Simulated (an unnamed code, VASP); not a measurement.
**Cross-check of SiO2 between VASP and the unnamed code**

One calculation is typed for both programs; each brings its own data sets. How far apart do they land? The cell is taken from a series of runs on this material, whose earlier steps may have relaxed, scaled, displaced or heated it; both programs get it as it stands.

Program: the unnamed code. Level of theory: plane waves, with VASP 6.6.1 beside it; PBEsol. Results are calculated unless marked as measured.

**1. The structure**

It takes space group P6_322 (No. 182, hexagonal). The conventional cell has a = 5.060 Å, b = 5.060 Å, c = 8.597 Å, α = 90.00°, β = 90.00°, γ = 120.00°. Nearest to Si lie 4 O at 1.61 to 1.62 Å. Nearest to O lie 2 Si at 1.62 Å. Nearest to O lie 2 Si at 1.61 Å. Farther neighbours and most contacts between anions are not listed.

**2. VASP: zone-centre phonons, PBEsol**

Second derivatives magnify differences that forces hide, and they need a tight electronic threshold.

Lines of VASP's logs that name or quote its potential files are left out.

The input, INCAR:

```
SYSTEM = SiO2
PREC = Accurate
ENCUT = 600
EDIFF = 1E-08
NELM = 120
ISMEAR = 0
SIGMA = 0.01
LREAL = .FALSE.
ALGO = Normal
GGA = PS
NBANDS = 44
LORBIT = 11
LWAVE = .FALSE.
LCHARG = .FALSE.
ISIF = 2
IBRION = 8
LEPSILON = .TRUE.
LASPH = .TRUE.
GGA_COMPAT = .FALSE.
EFERMI = MIDGAP
KPAR = 2
```

The input, POSCAR:

```
SiO2
1.0
    5.0596307129      0.0000000000      0.0000000000
   -2.5298153564      4.3817687311      0.0000000000
    0.0000000000      0.0000000000      8.5969589930
Si O
4 8
Direct
    0.6666666667      0.3333333333      0.9371532998
    0.6666666667      0.3333333333      0.5628467002
    0.3333333333      0.6666666667      0.0628467002
    0.3333333333      0.6666666667      0.4371532998
    0.0000000000      0.4132172340      0.0000000000
    0.4132172340      0.4132172340      0.5000000000
    0.5867827660      0.0000000000      0.5000000000
    0.5867827660      0.5867827660      0.0000000000
    0.0000000000      0.5867827660      0.5000000000
    0.6666666667      0.3333333333      0.7500000000
    0.3333333333      0.6666666667      0.2500000000
    0.4132172340      0.0000000000      0.0000000000
```

The input, KPOINTS:

```
Automatic mesh
0
Gamma
6 6 4
0 0 0
```

Potentials, in the order of the species: Si and O (PBE family, release 64).

Started as:

```sh
$ mpirun -np 2 vasp_std
```

Numbers of over 12 decimals in the logs are rounded to 6 here.

Output:

```text
[banner, memory and clock lines left out]
running    2 mpi-ranks, on    1 nodes
 distrk:  each k-point on    1 cores,    2 groups
 distr:  one band on    1 cores,    1 groups

 POSCAR found type information on POSCAR SiO
 POSCAR found :  2 types and      12 ions
|                                                                             |
|               ----> ADVICE to this user running VASP <----                  |
|                                                                             |
|     You enforced a specific xc type in the INCAR file but a different       |
|     [... a line on the potential file left out ...]
|     I HOPE YOU KNOW WHAT YOU ARE DOING!                                     |
|                                                                             |

 LDA part: xc-table for (Slater+PW92), standard interpolation
 POSCAR, INCAR and KPOINTS ok, starting setup
 FFT: planning ... GRIDC
 FFT: planning ... GRID_SOFT
 FFT: planning ... GRID
 WAVECAR not read
 entering main loop
       N       E                     dE             d eps       ncg     rms          rms(c)
DAV:   1     0.447168421589E+03    0.44717E+03   -0.34534E+04  1848   0.146E+03
DAV:   2    -0.729872884038E+02   -0.52016E+03   -0.50256E+03  2408   0.321E+02
DAV:   3    -0.110338773149E+03   -0.37351E+02   -0.37157E+02  2288   0.916E+01
DAV:   4    -0.110866745981E+03   -0.52797E+00   -0.52694E+00  2312   0.119E+01
DAV:   5    -0.110876682877E+03   -0.99369E-02   -0.99283E-02  2280   0.159E+00    0.288E+01
DAV:   6    -0.988529354079E+02    0.12024E+02   -0.46327E+01  2136   0.308E+01    0.140E+01
DAV:   7    -0.987328431240E+02    0.12009E+00   -0.13336E+00  2160   0.472E+00    0.505E+00
DAV:   8    -0.986831912573E+02    0.49652E-01   -0.66596E-02  2276   0.160E+00    0.188E+00
DAV:   9    -0.986918621249E+02   -0.86709E-02   -0.34116E-02  2016   0.109E+00    0.375E-01
DAV:  10    -0.986996233899E+02   -0.77613E-02   -0.79851E-03  2036   0.377E-01    0.140E-01
DAV:  11    -0.986998911661E+02   -0.26778E-03   -0.21745E-03  2216   0.237E-01    0.428E-02
DAV:  12    -0.986999588727E+02   -0.67707E-04   -0.97149E-05  2072   0.512E-02    0.287E-02
DAV:  13    -0.986999812012E+02   -0.22329E-04   -0.18370E-05  2096   0.213E-02    0.534E-03
DAV:  14    -0.986999831920E+02   -0.19908E-05   -0.10670E-06  2200   0.542E-03    0.176E-03
DAV:  15    -0.986999833400E+02   -0.14804E-06   -0.19184E-07  2136   0.272E-03    0.765E-04
DAV:  16    -0.986999833552E+02   -0.15199E-07   -0.42658E-08  2136   0.116E-03    0.291E-04
DAV:  17    -0.986999833611E+02   -0.58262E-08   -0.54481E-09  1344   0.434E-04
   1 F= -.98699983E+02 E0= -.98699983E+02  d E =0.000000E+00
 Linear response reoptimize wavefunctions to high precision
DAV:   1    -0.986999833693E+02   -0.82255E-08   -0.12940E-09  1536   0.202E-04
DAV:   2    -0.986999833693E+02    0.16371E-10   -0.15496E-10  1176   0.620E-05
 Linear response G [H, r] |phi>, progress :
  Direction:   1
       N       E                     dE             d eps       ncg     rms
RMM:   1    -0.242182086443E+03   -0.24218E+03    0.24929E+02  4173   0.965E+01
RMM:   2    -0.229194133908E+03    0.12988E+02   -0.13958E+01  3219   0.182E+01
RMM:   3    -0.229323862026E+03   -0.12973E+00   -0.29265E-01  3341   0.232E+00
RMM:   4    -0.229329861064E+03   -0.59990E-02   -0.10671E-02  3490   0.399E-01
RMM:   5    -0.229329890457E+03   -0.29393E-04   -0.92975E-04  3513   0.743E-02
RMM:   6    -0.229329883201E+03    0.72553E-05   -0.41234E-04  3605   0.180E-02
RMM:   7    -0.229329883508E+03   -0.30665E-06   -0.37505E-04  3692   0.869E-03
RMM:   8    -0.229329885437E+03   -0.19284E-05   -0.39617E-04  3718   0.712E-03
RMM:   9    -0.229329874425E+03    0.11012E-04   -0.23834E-04  3622   0.689E-03
RMM:  10    -0.229329886544E+03   -0.12119E-04   -0.43755E-04  3484   0.684E-03
RMM:  11    -0.229329888507E+03   -0.19628E-05   -0.45786E-04  3516   0.686E-03
 Linear response G [H, r] |phi>, progress :
  Direction:   2
       N       E                     dE             d eps       ncg     rms
RMM:   1    -0.239520622970E+03   -0.23952E+03    0.26835E+02  4102   0.964E+01
RMM:   2    -0.231429974780E+03    0.80906E+01   -0.13449E+01  3220   0.180E+01
RMM:   3    -0.231556741916E+03   -0.12677E+00   -0.27724E-01  3342   0.227E+00
RMM:   4    -0.231561671694E+03   -0.49298E-02   -0.36828E-03  3493   0.393E-01
RMM:   5    -0.231562218413E+03   -0.54672E-03    0.38640E-04  3511   0.722E-02
RMM:   6    -0.231562289599E+03   -0.71186E-04    0.84601E-05  3611   0.170E-02
RMM:   7    -0.231562313355E+03   -0.23756E-04   -0.13813E-04  3695   0.786E-03
RMM:   8    -0.231562311919E+03    0.14355E-05   -0.12317E-04  3702   0.637E-03
RMM:   9    -0.231562318541E+03   -0.66212E-05   -0.28038E-04  3607   0.615E-03
RMM:  10    -0.231562315590E+03    0.29504E-05   -0.16279E-04  3487   0.612E-03
[...]
RMM:  14    -0.237471056640E-01    0.63116E-08   -0.15392E-06 12701   0.378E-05    0.181E-06
RMM:  15    -0.237470959458E-01    0.97182E-08   -0.14007E-06 12456   0.368E-05    0.631E-07
RMM:  16    -0.237470898730E-01    0.60727E-08   -0.13506E-06 11926   0.361E-05    0.310E-07
RMM:  17    -0.237470883701E-01    0.15029E-08   -0.12970E-06 11818   0.357E-05    0.884E-08
 first order change of Fermi-energy  -0.30433E-05
 force on displaced ion       1 direction 1 : -44.534   0.024  -0.003
[...]
RMM:   8    -0.374912241450E+00   -0.94170E-05   -0.29635E-07 12680   0.169E-03    0.340E-04
RMM:   9    -0.374910573063E+00    0.16684E-05   -0.16743E-07 12343   0.494E-04    0.153E-04
RMM:  10    -0.374912019230E+00   -0.14462E-05   -0.75948E-08 12415   0.285E-04    0.652E-05
RMM:  11    -0.374912216937E+00   -0.19771E-06    0.17297E-07 12732   0.158E-04    0.270E-05
RMM:  12    -0.374912305944E+00   -0.89007E-07    0.36102E-07 12366   0.142E-04    0.116E-05
RMM:  13    -0.374912255719E+00    0.50225E-07    0.88126E-08 13054   0.116E-04    0.641E-06
RMM:  14    -0.374912247743E+00    0.79759E-08   -0.42535E-08 12986   0.108E-04    0.250E-06
 first order change of Fermi-energy  -0.63026E-01
 force on displaced ion       5 direction 1 : -41.324 -18.813 -15.730
 Born effective charge ion    5 direction 1 :  -2.284  -0.710  -0.543
 Linear response progress:
  Degree of freedom:   4/  6
       N       E                     dE             d eps       ncg     rms          rms(c)
RMM:   1    -0.379789564804E+00   -0.37979E+00    0.27002E-01 13169   0.258E+00
RMM:   2    -0.373333445924E+00    0.64561E-02   -0.76494E-03 11268   0.363E-01    0.202E-01
RMM:   3    -0.374308561004E+00   -0.97512E-03   -0.12228E-03 11149   0.139E-01    0.107E-01
RMM:   4    -0.376068735307E+00   -0.17602E-02   -0.12918E-03 11692   0.129E-01    0.259E-02
RMM:   5    -0.375972634029E+00    0.96101E-04   -0.62496E-05 12232   0.313E-02    0.505E-03
RMM:   6    -0.376003819232E+00   -0.31185E-04   -0.37507E-06 12633   0.651E-03    0.278E-03
RMM:   7    -0.375967918136E+00    0.35901E-04   -0.57562E-07 11729   0.355E-03    0.156E-03
RMM:   8    -0.375975035895E+00   -0.71178E-05   -0.42721E-07 12369   0.180E-03    0.554E-04
RMM:   9    -0.375974268646E+00    0.76725E-06   -0.13917E-07 12376   0.119E-03    0.172E-04
RMM:  10    -0.375973748697E+00    0.51995E-06   -0.13029E-07 12843   0.276E-04    0.918E-05
RMM:  11    -0.375973657702E+00    0.90995E-07   -0.48435E-07 12390   0.209E-04    0.277E-05
RMM:  12    -0.375973655543E+00    0.21584E-08   -0.24631E-07 12934   0.139E-04    0.103E-05
RMM:  13    -0.375973659821E+00   -0.42773E-08   -0.36352E-07 12551   0.126E-04    0.414E-06
RMM:  14    -0.375973626636E+00    0.33184E-07   -0.10809E-07 13212   0.120E-04    0.183E-06
RMM:  15    -0.375973614001E+00    0.12635E-07   -0.10671E-07 12893   0.119E-04    0.102E-06
RMM:  16    -0.375973615236E+00   -0.12348E-08   -0.11734E-07 13092   0.118E-04    0.380E-07
RMM:  17    -0.375973614732E+00    0.50385E-09   -0.10589E-07 12927   0.117E-04    0.287E-07
RMM:  18    -0.375973616084E+00   -0.13517E-08   -0.12107E-07 13251   0.117E-04    0.740E-08
 first order change of Fermi-energy  -0.57521E-06
 force on displaced ion       5 direction 3 : -15.721  -9.073 -11.733
 Born effective charge ion    5 direction 3 :  -0.509  -0.294  -1.234
 Linear response progress:
  Degree of freedom:   5/  6
       N       E                     dE             d eps       ncg     rms          rms(c)
RMM:   1    -0.372201292429E+00   -0.37220E+00    0.24904E-01 12664   0.245E+00
RMM:   2    -0.367519894967E+00    0.46814E-02   -0.59931E-03 10952   0.309E-01    0.155E-01
RMM:   3    -0.368699124901E+00   -0.11792E-02   -0.92660E-04 10491   0.122E-01    0.767E-02
RMM:   4    -0.370411654276E+00   -0.17125E-02   -0.76657E-04 10755   0.107E-01    0.155E-02
RMM:   5    -0.370454739024E+00   -0.43085E-04   -0.42536E-05 12102   0.237E-02    0.495E-03
RMM:   6    -0.370437716050E+00    0.17023E-04   -0.10293E-06 12389   0.550E-03    0.107E-03
RMM:   7    -0.370454201208E+00   -0.16485E-04   -0.26674E-07 12343   0.149E-03    0.561E-04
RMM:   8    -0.370449728975E+00    0.44722E-05   -0.10636E-07 11976   0.733E-04    0.123E-04
RMM:   9    -0.370450043937E+00   -0.31496E-06   -0.94694E-08 12688   0.233E-04    0.509E-05
RMM:  10    -0.370450066140E+00   -0.22203E-07   -0.63338E-08 12638   0.154E-04    0.965E-06
RMM:  11    -0.370450173285E+00   -0.10715E-06   -0.43885E-08 12883   0.120E-04    0.404E-06
RMM:  12    -0.370450176239E+00   -0.29541E-08    0.44899E-08 12822   0.114E-04    0.162E-06
 first order change of Fermi-energy  -0.26677E-05
 force on displaced ion      10 direction 1 :  -4.498   0.000   0.000
 Born effective charge ion   10 direction 1 :  -0.999  -0.000  -0.000
 Linear response progress:
  Degree of freedom:   6/  6
       N       E                     dE             d eps       ncg     rms          rms(c)
RMM:   1    -0.391438116501E+00   -0.39144E+00    0.57253E-01  4827   0.265E+00
RMM:   2    -0.382512394831E+00    0.89257E-02   -0.12106E-02  4553   0.450E-01    0.438E-01
RMM:   3    -0.381779704438E+00    0.73269E-03   -0.43036E-03  4439   0.245E-01    0.239E-01
RMM:   4    -0.383991987896E+00   -0.22123E-02   -0.48070E-03  4790   0.226E-01    0.669E-02
RMM:   5    -0.383298930845E+00    0.69306E-03   -0.42234E-04  4931   0.704E-02    0.213E-02
RMM:   6    -0.383400284018E+00   -0.10135E-03   -0.61719E-06  4990   0.169E-02    0.888E-03
RMM:   7    -0.383269168222E+00    0.13112E-03   -0.73162E-06  4942   0.145E-02    0.461E-03
RMM:   8    -0.383294085995E+00   -0.24918E-04    0.13581E-06  4961   0.423E-03    0.369E-03
RMM:   9    -0.383300897887E+00   -0.68119E-05   -0.17065E-06  4895   0.266E-03    0.860E-04
RMM:  10    -0.383304228682E+00   -0.33308E-05    0.39533E-06  5006   0.761E-04    0.244E-04
RMM:  11    -0.383304512147E+00   -0.28346E-06    0.32700E-06  4864   0.286E-04    0.504E-05
RMM:  12    -0.383304967596E+00   -0.45545E-06    0.16974E-06  5018   0.143E-04    0.300E-05
RMM:  13    -0.383304731718E+00    0.23588E-06    0.16062E-06  4949   0.103E-04    0.627E-06
RMM:  14    -0.383304773536E+00   -0.41818E-07    0.14386E-06  5117   0.867E-05    0.324E-06
RMM:  15    -0.383304739748E+00    0.33788E-07    0.15235E-06  5077   0.843E-05    0.192E-06
RMM:  16    -0.383304763539E+00   -0.23792E-07    0.12663E-06  5133   0.824E-05    0.582E-07
RMM:  17    -0.383304770985E+00   -0.74461E-08    0.12631E-06  4941   0.814E-05    0.325E-07
RMM:  18    -0.383304772000E+00   -0.10145E-08    0.12796E-06  4961   0.806E-05    0.156E-07
RMM:  19    -0.383304775296E+00   -0.32961E-08    0.13368E-06  5038   0.802E-05    0.129E-07
RMM:  20    -0.383304779734E+00   -0.44379E-08    0.11805E-06  5131   0.799E-05    0.731E-08
 first order change of Fermi-energy   0.55692E-05
 force on displaced ion      10 direction 3 :   0.000   0.000 -69.011
 Born effective charge ion   10 direction 3 :  -0.000   0.000  -3.203
 Born effective charges drift removed
 Linear response finished
```

(Continued in part 2 of 3.)

[Lines on the potential files, build, host, timing and source positions are cut from VASP's logs without a mark.]

[Logs are printed without paths, hosts, clocks, repeated set-up lines and the standing remarks that a program may print on its own settings, such as how far it seeks lower states.]

[Hosts, paths, dates, database ids (printed as entryN), source tags and the programs' standing remarks are cut or masked in the printed files.]

[VASP runs that did not converge can be left out without a line of their own.]
